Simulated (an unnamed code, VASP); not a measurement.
# GaAs in two plane-wave programs

One calculation is typed for both programs; each brings its own data sets and cutoff. How far apart do they land? The cell is taken from a series of VASP runs on this material, whose earlier steps may have relaxed, scaled or displaced it; both programs get it as it stands.

Main program and level: unnamed code; plane waves, with VASP 6.6.1 beside it; zone-centre phonons at PBEsol with D3(BJ).

### 1. The starting structure

It takes space group F-43m (No. 216, cubic). The conventional cell has a = 5.605 Å, b = 5.605 Å, c = 5.605 Å, α = 90.00°, β = 90.00°, γ = 90.00°. Nearest to As lie 4 Ga at 2.43 Å. Ga has 4 As at 2.43 Å nearest. Farther neighbours are not listed.

Structure file:

```cif
data_structure
_symmetry_space_group_name_H-M 'F-43m'
_symmetry_Int_Tables_number 216
_cell_length_a 5.6054
_cell_length_b 5.6054
_cell_length_c 5.6054
_cell_angle_alpha 90.000
_cell_angle_beta 90.000
_cell_angle_gamma 90.000
_cell_volume 176.12
loop_
_atom_site_label
_atom_site_type_symbol
_atom_site_symmetry_multiplicity
_atom_site_Wyckoff_symbol
_atom_site_fract_x
_atom_site_fract_y
_atom_site_fract_z
_atom_site_occupancy
As1 As 4 c 0.25000 0.25000 0.25000 1
Ga1 Ga 4 a 0.00000 0.00000 0.00000 1
```

### 2. VASP: zone-centre phonons, PBEsol with D3(BJ)

Second derivatives magnify differences that forces hide, and they need a tight electronic threshold.

Lines of VASP's logs that name or quote its potential files are left out.

Input file INCAR:

```
SYSTEM = GaAs
PREC = Accurate
ENCUT = 450
EDIFF = 1E-08
NELM = 100
ISMEAR = 0
SIGMA = 0.03
LREAL = .FALSE.
ALGO = Normal
GGA = PS
IVDW = 12
NBANDS = 15
LORBIT = 11
LWAVE = .FALSE.
LCHARG = .FALSE.
KPAR = 8
IBRION = 6
NFREE = 2
POTIM = 0.015
NSW = 1
ISIF = 2
```

Input file POSCAR:

```
GaAs
1.0
    0.0000000000      2.8026846364      2.8026846364
    2.8026846364      0.0000000000      2.8026846364
    2.8026846364      2.8026846364      0.0000000000
As Ga
1 1
Direct
    0.7500000000      0.7500000000      0.7500000000
    0.0000000000      0.0000000000      0.0000000000
```

Input file KPOINTS:

```
Automatic mesh
0
Gamma
10 10 10
0 0 0
```

The projector-augmented-wave data sets are As and Ga_d (PBE family, release 64).

Launch:

```
$ mpirun -np 8 vasp_std
```

Numbers of over 12 decimals in the logs are rounded to 6 here.

Output:

```text
[banner, memory and clock lines left out]
running    8 mpi-ranks, on    1 nodes
 distrk:  each k-point on    1 cores,    8 groups
 distr:  one band on    1 cores,    1 groups

 POSCAR found type information on POSCAR AsGa
 POSCAR found :  2 types and       2 ions
|                                                                             |
|           W    W    AA    RRRRR   N    N  II  N    N   GGGG   !!!           |
|           W    W   A  A   R    R  NN   N  II  NN   N  G    G  !!!           |
|           W    W  A    A  R    R  N N  N  II  N N  N  G       !!!           |
|           W WW W  AAAAAA  RRRRR   N  N N  II  N  N N  G  GGG   !            |
|           WW  WW  A    A  R   R   N   NN  II  N   NN  G    G                |
|           W    W  A    A  R    R  N    N  II  N    N   GGGG   !!!           |
|                                                                             |
|     For optimal performance we recommend to set                             |
|       NCORE = 2 up to number-of-cores-per-socket                            |
|     NCORE specifies how many cores store one orbital (NPAR=cpu/NCORE).      |
|     This setting can greatly improve the performance of VASP for DFT.       |
|     The default, NCORE=1 might be grossly inefficient on modern             |
|     multi-core architectures or massively parallel machines. Do your        |
|     Unfortunately you need to use the default for GW and RPA                |
|     calculations (for HF NCORE is supported but not extensively tested      |
|     yet).                                                                   |
|                                                                             |

|                                                                             |
|               ----> ADVICE to this user running VASP <----                  |
|                                                                             |
|     You enforced a specific xc type in the INCAR file but a different       |
|     [... a line on the potential file left out ...]
|     I HOPE YOU KNOW WHAT YOU ARE DOING!                                     |
|                                                                             |

 LDA part: xc-table for (Slater+PW92), standard interpolation
 POSCAR, INCAR and KPOINTS ok, starting setup
 FFT: planning ... GRIDC
 FFT: planning ... GRID_SOFT
 FFT: planning ... GRID
 WAVECAR not read
 entering main loop
       N       E                     dE             d eps       ncg     rms          rms(c)
DAV:   1     0.746308608286E+02    0.74631E+02   -0.84406E+03  1466   0.153E+03
DAV:   2    -0.352372248523E+01   -0.78155E+02   -0.74831E+02  1606   0.289E+02
DAV:   3    -0.920404710686E+01   -0.56803E+01   -0.56613E+01  1711   0.651E+01
DAV:   4    -0.928726953366E+01   -0.83222E-01   -0.83210E-01  1765   0.874E+00
DAV:   5    -0.928848224518E+01   -0.12127E-02   -0.12127E-02  1697   0.912E-01    0.302E+00
DAV:   6    -0.911636748328E+01    0.17211E+00   -0.23937E-01  2204   0.100E+01    0.179E+00
DAV:   7    -0.908237122736E+01    0.33996E-01   -0.64154E-02  2125   0.226E+00    0.541E-01
DAV:   8    -0.908053102188E+01    0.18402E-02   -0.97092E-03  1746   0.120E+00    0.112E-01
DAV:   9    -0.908068354179E+01   -0.15252E-03   -0.71670E-04  1790   0.340E-01    0.419E-02
DAV:  10    -0.908071194691E+01   -0.28405E-04   -0.53958E-05  2058   0.781E-02    0.223E-02
DAV:  11    -0.908073129296E+01   -0.19346E-04   -0.22493E-05  1578   0.504E-02    0.264E-03
DAV:  12    -0.908073133087E+01   -0.37901E-07   -0.87255E-07  1874   0.149E-02    0.182E-03
DAV:  13    -0.908073133056E+01    0.30104E-09   -0.17750E-07  1760   0.352E-03    0.552E-04
DAV:  14    -0.908073132922E+01    0.13442E-08   -0.51601E-09  1370   0.554E-04
   1 F= -.96947055E+01 E0= -.96947055E+01  d E =-.280972E-20
[...]
2 F= -.96935975E+01 E0= -.96935975E+01  d E =-.164609E-13
[...]
3 F= -.96935972E+01 E0= -.96935972E+01  d E =-.182806E-12
[...]
4 F= -.96936028E+01 E0= -.96936028E+01  d E =-.308962E-12
 Finite differences progress:
  Degree of freedom:   2/  2
  Displacement:        1/  2
  Total:               3/  4
 bond charge predicted
       N       E                     dE             d eps       ncg     rms          rms(c)
DAV:   1    -0.907640210435E+01    0.32272E-02   -0.20943E+00  5301   0.986E+00    0.714E-02
DAV:   2    -0.907957324049E+01   -0.31711E-02   -0.31840E-02  6670   0.141E+00    0.448E-02
DAV:   3    -0.907963056113E+01   -0.57321E-04   -0.86746E-04  7200   0.242E-01    0.174E-02
DAV:   4    -0.907962927676E+01    0.12844E-05   -0.19736E-05  6885   0.383E-02    0.377E-03
DAV:   5    -0.907962950058E+01   -0.22381E-06   -0.12702E-06  5838   0.102E-02    0.107E-03
DAV:   6    -0.907962950367E+01   -0.30941E-08   -0.87896E-08  6782   0.252E-03
   5 F= -.96936030E+01 E0= -.96936030E+01  d E =-.413853E-13
 Finite differences progress:
  Degree of freedom:   2/  2
  Displacement:        2/  2
  Total:               4/  4
```

OUTCAR, selected parts (step 2):

```text
ion  position               nearest neighbor table
   1  0.750  0.750  0.750-   2 2.43   2 2.43   2 2.43   2 2.43
   2  0.000  0.000  0.000-   1 2.43   1 2.43   1 2.43   1 2.43

  LATTYP: Found a face centered cubic cell.
 ALAT       =     5.6053692728

 Subroutine GETGRP returns: Found 24 space group operations
 (whereof 24 operations were pure point group operations)

The static configuration has the point symmetry T_d .

 Found     47 irreducible k-points:

   k-points           NKPTS =     47   k-points in BZ     NKDIM =     47   number of bands    NBANDS=     15

   dimension x,y,z NGX =    28 NGY =   28 NGZ =   28
   dimension x,y,z NGXF=    56 NGYF=   56 NGZF=   56

   ENCUT  =  450.0 eV  33.07 Ry    5.75 a.u.   6.86  6.86  6.86*2*pi/ulx,y,z

   NELECT =      18.0000    total number of electrons

 k-points in reciprocal lattice and weights: Automatic mesh
   0.00000000  0.00000000  0.00000000       0.001
   0.10000000  0.00000000  0.00000000       0.008
   0.20000000  0.00000000  0.00000000       0.008
   0.30000000  0.00000000  0.00000000       0.008
   0.40000000  0.00000000  0.00000000       0.008
   0.50000000  0.00000000  0.00000000       0.004
   0.10000000  0.10000000  0.00000000       0.006
   0.20000000  0.10000000  0.00000000       0.024
   0.30000000  0.10000000  0.00000000       0.024
[...]
-0.30000000  0.40000000  0.20000000       0.024
  -0.30000000  0.50000000  0.20000000       0.012

 Edisp (eV)   -0.61397

 average (electrostatic) potential at core
       1 -49.9940       2 -66.0189

 E-fermi :   4.2287

 k-point     1 :       0.0000    0.0000    0.0000
  band No.  band energies     occupation
    ...
      5     -10.6884      2.00000
      6      -8.8931      2.00000
      7       4.0014      2.00000
      8       4.0493      2.00000
      9       4.0951      2.00000
     10       4.6987      0.00000
     11       7.7132      0.00000
     12       7.7433      0.00000
     13       7.7757      0.00000
     14      11.5195      0.00000
    ...

 k-point     2 :       0.1000    0.0000    0.0000
  band No.  band energies     occupation
    ...
      5     -10.6886      2.00000
      6      -8.7698      2.00000
      7       2.5126      2.00000
      8       3.8641      2.00000
      9       3.9248      2.00000
     10       5.6214      0.00000
     11       7.9601      0.00000
     12       7.9928      0.00000
     13       8.0338      0.00000
     14      12.1958      0.00000
    ...

 k-point     3 :       0.2000    0.0000    0.0000
  band No.  band energies     occupation
    ...
      5     -10.6885      2.00000
      6      -8.4158      2.00000
      7       0.6720      2.00000
      8       3.5016      2.00000
      9       3.5625      2.00000
     10       5.6852      0.00000
     11       8.4324      0.00000
     12       8.4957      0.00000
     13       9.2393      0.00000
     14      12.9618      0.00000
    ...

 Edisp (eV)   -0.61397

  Total       0.00178     0.00452     0.00452     0.00000     0.12491     0.00000
  in kB       0.06474     0.16446     0.16446     0.00000     4.54534     0.00000
  external pressure =        0.13 kB  Pullay stress =        0.00 kB

  energy-cutoff  :      450.00
  volume of cell :       44.03
      direct lattice vectors                 reciprocal lattice vectors
     0.000000000  2.802684636  2.802684636    -0.178400379  0.178400379  0.178400379
     2.802684636  0.000000000  2.802684636     0.178400379 -0.178400379  0.178400379
     2.802684636  2.802684636  0.000000000     0.178400379  0.178400379 -0.178400379

 POSITION                                       TOTAL-FORCE (eV/Angst)
 -----------------------------------------------------------------------------------
      4.20403      4.20403      4.20403        -0.147411      0.000000      0.000000
     -0.01500      0.00000      0.00000         0.147411      0.000000      0.000000
 -----------------------------------------------------------------------------------
    total drift:                               -0.000761      0.000001      0.000001

  FREE ENERGIE OF THE ION-ELECTRON SYSTEM (eV)
  ---------------------------------------------------
  free  energy   TOTEN  =        -9.6936030426 eV

  energy  without entropy=       -9.6936030426  energy(sigma->0) =       -9.69360304

 Eigenvectors and eigenvalues of the dynamical matrix
 ----------------------------------------------------

   1 f  =    8.159687 THz    51.268828 2PiTHz  272.177877 cm-1    33.745741 meV
             X         Y         Z           dx          dy          dz
      4.204027  4.204027  4.204027    -0.196875   -0.195887   -0.636816
      0.000000  0.000000  0.000000     0.203823    0.202799    0.659289

   2 f  =    8.159687 THz    51.268828 2PiTHz  272.177877 cm-1    33.745741 meV
             X         Y         Z           dx          dy          dz
      4.204027  4.204027  4.204027    -0.653033    0.188406    0.143935
      0.000000  0.000000  0.000000     0.676079   -0.195055   -0.149014

   3 f  =    8.159687 THz    51.268828 2PiTHz  272.177877 cm-1    33.745741 meV
             X         Y         Z           dx          dy          dz
      4.204027  4.204027  4.204027     0.132114    0.639373   -0.237517
      0.000000  0.000000  0.000000    -0.136777   -0.661936    0.245899

   4 f/i=    0.005206 THz     0.032711 2PiTHz    0.173659 cm-1     0.021531 meV
             X         Y         Z           dx          dy          dz
      4.204027  4.204027  4.204027    -0.249741    0.634988   -0.227494
      0.000000  0.000000  0.000000    -0.241228    0.613343   -0.219739

   5 f/i=    0.005206 THz     0.032711 2PiTHz    0.173659 cm-1     0.021531 meV
             X         Y         Z           dx          dy          dz
      4.204027  4.204027  4.204027     0.484359    0.000000   -0.531724
      0.000000  0.000000  0.000000     0.467848    0.000000   -0.513599

   6 f/i=    0.005206 THz     0.032711 2PiTHz    0.173659 cm-1     0.021531 meV
             X         Y         Z           dx          dy          dz
      4.204027  4.204027  4.204027    -0.469425   -0.337822   -0.427610
      0.000000  0.000000  0.000000    -0.453424   -0.326307   -0.413033

 ELASTIC MODULI CONTR FROM IONIC RELAXATION (kBar)
 Direction    XX          YY          ZZ          XY          YZ          ZX
 --------------------------------------------------------------------------------
 XX          -0.0000     -0.0000     -0.0000     -0.0000     -0.0000     -0.0000
 YY          -0.0000     -0.0000     -0.0000     -0.0000     -0.0000     -0.0000
 ZZ          -0.0000     -0.0000     -0.0000     -0.0000     -0.0000     -0.0000
 XY          -0.0000     -0.0000     -0.0000   -256.0017      0.0000      0.0000
 YZ          -0.0000     -0.0000     -0.0000      0.0000   -256.0017      0.0000
 ZX          -0.0000     -0.0000     -0.0000      0.0000      0.0000   -256.0017
 --------------------------------------------------------------------------------

 total charge
# of ion       s       p       d       tot
------------------------------------------
    1        1.210   1.610   0.033   2.854
    2        0.885   0.829   9.999  11.712
--------------------------------------------------
tot          2.095   2.439  10.032  14.566

[... 3 further parts left out ...]
```

CONTCAR:

```
GaAs
   1.00000000000000
     0.0000000000000000    2.8026846364000000    2.8026846364000000
     2.8026846364000000    0.0000000000000000    2.8026846364000000
     2.8026846364000000    2.8026846364000000    0.0000000000000000
  As              Ga
     1     1
Direct
     0.7500000000000000    0.7500000000000000    0.7500000000000000
     0.0026760056777682   -0.0026760056777682   -0.0026760056777682
```

The last energy, forces, stress and levels in OUTCAR belong to the last displaced cell, not to the cell of POSCAR.

(Continued in part 2 of 2.)

[Lines on the potential files, build, host, timing and source positions are cut from VASP's logs without a mark.]

[Logs are printed without paths, hosts, clocks, repeated set-up lines and the standing remarks that a program may print on its own settings, such as how far it seeks lower states.]

[Hosts, paths, dates, database ids (printed as entryN), source tags and the programs' standing remarks are cut or masked in the printed files.]
